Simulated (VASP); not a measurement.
# SiB3 (R-3m) in VASP: single point with PBE

Aim: the single point of SiB3 with PBE.

All numbers are computed with VASP 6.6.1; they aren't measurements. Logs are shortened: lines on timing, memory, paths and dates and some standing lists are left out, and cuts for length are marked.

### Step 1. The cell of the first run

It takes space group R-3m (No. 166, trigonal). The conventional cell has a = 2.871 Å, b = 2.871 Å, c = 13.793 Å, α = 90.00°, β = 90.00°, γ = 120.00°. Si (site symmetry -3m) has 14 B at 2.26 to 3.07 Å and 6 Si at 2.87 Å within 3.1 Å. Within 2.4 Å of B (site symmetry 3m) lie 6 B at 1.83 to 2.26 Å and 3 Si at 2.26 Å. Within 2.4 Å of B (site symmetry -3m) lie 6 B at 1.83 Å.

The cell was generated, and may not be a known phase.

### Step 2. Single point, PBE

Input file INCAR:

```
ALGO     = Normal         # electronic algorithm
EDIFF    = 1E-6           # SCF threshold, eV
ENCUT    = 500            # plane-wave cutoff, eV
GGA      = PE             # functional
GGA_COMPAT= False        
ISIF     = 2              # what is computed and relaxed
ISMEAR   = 0              # smearing method
LASPH    = True           # aspherical terms in the spheres
LCHARG   = False          # write CHGCAR
LREAL    = False          # projectors in reciprocal space
LWAVE    = False          # write WAVECAR
NBANDS   = 14             # bands
NELM     = 120            # most SCF steps
PREC     = Accurate       # precision mode
SIGMA    = 0.2            # smearing width, eV
```

Input file KPOINTS:

```
k-points
0
Gamma
  9 9 9
```

Input file POSCAR:

```
SiB3
1.0
    1.4355527768      0.8288167821      4.5976286844
   -1.4355527768      0.8288167821      4.5976286844
    0.0000000000     -1.6576335642      4.5976286844
Si B
1 3
Direct
    0.0000000000      0.0000000000      0.0000000000
    0.2223923073      0.2223923073      0.2223923073
    0.5000000000      0.5000000000      0.5000000000
    0.7776076927      0.7776076927      0.7776076927
```

Potentials or basis: VASP PAW PBE potentials, release 64 (Si, B).

Started as:

```bash
cat potpaw_PBE.64/Si/POTCAR potpaw_PBE.64/B/POTCAR > POTCAR
mpirun -np 1 vasp_std > vasp.out
```

OUTCAR:

```text
EDIFF = 1E-6
   ENCUT = 500
   GGA = PE
   ISIF = 2
   ISMEAR = 0
   LASPH = True
   LREAL = False
   NELM = 120
   PREC = Accurate

 ion  position               nearest neighbor table
   1  0.000  0.000  0.000-   4 2.26   2 2.26   4 2.26   4 2.26   2 2.26   2 2.26
   2  0.222  0.222  0.222-   3 1.83   3 1.83   3 1.83   1 2.26   1 2.26   1 2.26
   3  0.500  0.500  0.500-   2 1.83   4 1.83   2 1.83   2 1.83   4 1.83   4 1.83
   4  0.778  0.778  0.778-   3 1.83   3 1.83   3 1.83   1 2.26   1 2.26   1 2.26

  LATTYP: Found a trigonal (rhomboedric) cell.
 ALAT       =     4.8873242734
 COS(alpha) =     0.8274456103

  Lattice vectors:

 A1 = (   1.4355527768,   0.8288167821,   4.5976286844)
 A2 = (  -1.4355527768,   0.8288167821,   4.5976286844)
 A3 = (   0.0000000000,  -1.6576335642,   4.5976286844)

Analysis of symmetry for initial positions (statically):
=====================================================================
 Subroutine PRICEL returns:
 Original cell was already a primitive cell.

 Routine SETGRP: Setting up the symmetry group for a
 trigonal (rhombohedral) supercell.

 Subroutine GETGRP returns: Found 12 space group operations
 (whereof 12 operations were pure point group operations)
 out of a pool of 12 trial point group operations.

The static configuration has the point symmetry D_3d.

Analysis of symmetry for dynamics (positions and initial velocities):
=====================================================================
 Subroutine PRICEL returns:
 Original cell was already a primitive cell.

 Routine SETGRP: Setting up the symmetry group for a
 trigonal (rhombohedral) supercell.

 Subroutine GETGRP returns: Found 12 space group operations
 (whereof 12 operations were pure point group operations)
 out of a pool of 12 trial point group operations.

The dynamic configuration has the point symmetry D_3d.

 Subroutine INISYM returns: Found 12 space group operations
 (whereof 12 operations are pure point group operations),
 and found     1 'primitive' translations

----------------------------------------------------------------------------------------

                                     Primitive cell

  volume of cell :      32.8218

  direct lattice vectors                    reciprocal lattice vectors
     1.435552777  0.828816782  4.597628684     0.348297888  0.201089879  0.072501143
[... 96 lines left out ...]
   ISIF   =      2    stress and relaxation
   ISYM   =      2    0-nonsym 1-usesym 2-fastsym
   POTIM  = 0.5000    time-step for ionic-motion
   TEBEG  =    0.0;   TEEND  =   0.0 temperature during run
   PSTRESS=    0.0 pullay stress
   NELECT =      13.0000    total number of electrons
   NUPDOWN=      -1.0000    fix difference up-down
   EMIN   =  10.00;   EMAX   =-10.00  energy-range for DOS
   EFERMI =   0.00;   METHOD = LEGACY
   ISMEAR =     0;   SIGMA  =   0.20  broadening in eV -4-tet -1-fermi 0-gaus
   EFERMI_NEDOS =   21; number of points for ismear=-14 and -15
   IALGO  =     38    algorithm
   IMIX   =      4    mixing-type and parameters
     AMIX     =   0.40;   BMIX     =  1.00
     AMIX_MAG =   1.60;   BMIX_MAG =  1.00
  volume/ion in A,a.u.               =       8.21        55.37
  Fermi-wavevector in a.u.,A,eV,Ry     =   1.202269  2.271959 19.666553  1.445451
  Thomas-Fermi vector in A             =   2.338055
   LORBIT       =      0    0 simple, 1 ext, 2 COOP (PROOUT), +10 PAW based schemes
   GGA     = PE    functional components
   LHFCALC =     F    Hartree Fock is set to
   AEXX    =    0.0000 exact exchange contribution
   IVDW    =     0    specifies the selected vdW correction
   LEPSILON=     F    determine dielectric tensor
   LRPA    =     F    only Hartree local field effects (RPA)
 non-spin polarized calculation
 Gauss-broadening in eV      SIGMA  =   0.20
  energy-cutoff  :      500.00
  volume of cell :       32.82
 maximum number of plane-waves:       845
   NGX = 17   NGY = 17   NGZ = 17

 number of electron      13.0000000 magnetization

 Free energy of the ion-electron system (eV)
  ---------------------------------------------------
  ext. energy  EPLUGINS =         0.00000000
  ---------------------------------------------------
  free energy    TOTEN  =       -22.72552393 eV

  energy without entropy =      -22.70262782  energy(sigma->0) =      -22.71407588

 E-fermi :   9.4542     XC(G=0): -12.0842

 val. band max:        9.3681202336   @ k =  -0.2222  -0.3333   0.1111
 cond. band min:       9.4715757920   @ k =  -0.3333   0.4444   0.1111
 fundamental gap:      0.1034555584
 Fermi energy:         9.4541520088

 k-point     1 :       0.0000    0.0000    0.0000
  band No.  band energies     occupation
      1      -6.9655      2.00000
      2      -0.9219      2.00000
      3      -0.4689      2.00000
      4       9.7815      0.02061
      5       9.7815      0.02061
      6      11.0024      0.00000
      7      11.0024      0.00000
      8      13.5105      0.00000
      9      15.0854      0.00000
     10      15.0854      0.00000
     11      16.9519      0.00000
     12      19.0112      0.00000
     13      19.4672      0.00000
     14      19.8838      0.00000
[... 377 lines left out ...]
      1      -2.5973      2.00000
      2      -0.3708      2.00000
      3       0.5977      2.00000
      4       2.4534      2.00000
      5       5.3347      2.00000
      6       6.8004      2.00000
      7      10.4765      0.00000
      8      12.2380      0.00000
      9      12.4494      0.00000
     10      13.5930      0.00000
     11      14.1954      0.00000
     12      14.8205      0.00000
     13      17.2646      0.00000
     14      19.8491      0.00000

 [... further k-points ...]
[... 5 lines left out ...]
  --------------------------------------------------------------------------------------
  -------------------------------------------------------------------------------------
  Total       -0.0032148     -0.0032148      0.0054727      0.0000000     -0.0000000      0.0000000
  in kB       -0.1569301     -0.1569301      0.2671444      0.0000000     -0.0000000      0.0000000
  external PRESSURE =      -0.0155719 kB  Pullay stress =       0.0000000 kB

 VOLUME and BASIS-vectors are now :
 -----------------------------------------------------------------------------
  energy-cutoff  :      500.00
  volume of cell :       32.82
      direct lattice vectors                 reciprocal lattice vectors
     1.435552777  0.828816782  4.597628684     0.348297888  0.201089879  0.072501143
    -1.435552777  0.828816782  4.597628684    -0.348297888  0.201089879  0.072501143
     0.000000000 -1.657633564  4.597628684     0.000000000 -0.402179759  0.072501143

 POSITION                                       TOTAL-FORCE (eV/Angst)
 -----------------------------------------------------------------------------------
      0.00000      0.00000      0.00000         0.000000     -0.000000      0.000000
      0.00000      0.00000      3.06743         0.000000     -0.000000      0.006076
      0.00000      0.00000      6.89644         0.000000     -0.000000      0.000000
      0.00000      0.00000     10.72545         0.000000      0.000000     -0.006076
 -----------------------------------------------------------------------------------
    total drift:                                0.000000      0.000000     -0.000000

  FREE ENERGIE OF THE ION-ELECTRON SYSTEM (eV)
  ---------------------------------------------------
  free  energy   TOTEN  =       -22.7255239336 eV

  energy  without entropy=      -22.7026278188  energy(sigma->0) =      -22.71407588
```

OSZICAR:

```text
N       E                     dE             d eps       ncg     rms          rms(c)
DAV:   1     0.124376900252E+02    0.12438E+02   -0.54958E+03  2396   0.746E+02
DAV:   2    -0.225713645102E+02   -0.35009E+02   -0.32228E+02  3132   0.143E+02
DAV:   3    -0.236849323065E+02   -0.11136E+01   -0.11047E+01  3252   0.210E+01
DAV:   4    -0.236889112572E+02   -0.39790E-02   -0.39773E-02  2818   0.144E+00
DAV:   5    -0.236889302738E+02   -0.19017E-04   -0.19016E-04  3216   0.935E-02    0.568E+00
DAV:   6    -0.227499259343E+02    0.93900E+00   -0.16258E+00  2950   0.807E+00    0.285E+00
DAV:   7    -0.227298223896E+02    0.20104E-01   -0.20012E-01  3148   0.278E+00    0.131E+00
DAV:   8    -0.227256950779E+02    0.41273E-02   -0.13829E-02  2884   0.764E-01    0.298E-01
DAV:   9    -0.227255345429E+02    0.16054E-03   -0.16357E-03  3056   0.283E-01    0.835E-02
DAV:  10    -0.227255241757E+02    0.10367E-04   -0.21056E-04  2944   0.105E-01    0.328E-02
DAV:  11    -0.227255239336E+02    0.24203E-06   -0.87018E-06  2944   0.205E-02
   1 F= -.22725524E+02 E0= -.22714076E+02  d E =-.228961E-01
```

stdout:

```text
POSCAR found type information on POSCAR SiB
 POSCAR found :  2 types and       4 ions
 scaLAPACK will be used
 LDA part: xc-table for (Slater+PW92), standard interpolation
 POSCAR, INCAR and KPOINTS ok, starting setup
 FFT: planning ... GRIDC
 FFT: planning ... GRID_SOFT
 FFT: planning ... GRID
 WAVECAR not read
 entering main loop
```

Run time: 52 s. Hardware: 1 thread of Intel Xeon 8481C, shared host; peak memory 0.2 GiB.

What came out:

```
Free energy            : -22.7255 eV
Pressure               : 0.0 GPa
Largest force          : 0.006 eV/Å
Band gap on the k mesh : zero (an odd number of electrons rules out a gap without spin polarisation)
```

Forces on the atoms (eV/Å):
```
Si   0.000  0.000  0.000
B    0.000  0.000  0.006
B    0.000  0.000  0.000
B    0.000  0.000 -0.006
```

Levels at points of the mesh, in eV from the Fermi level:
```tsv
k point	band 2	band 3	band 4	band 5	band 6	band 7	band 8	band 9	band 10	band 11
(0.00, 0.00, 0.00)	-10.38	-9.92	0.33	0.33	1.55	1.55	4.06	5.63	5.63	7.50
```

Caveat: an odd number of electrons without spin polarisation forces a metal; a magnetic or distorted state may lie lower.

The gap in the log of VASP goes by the Fermi energy; the results here count the filled bands.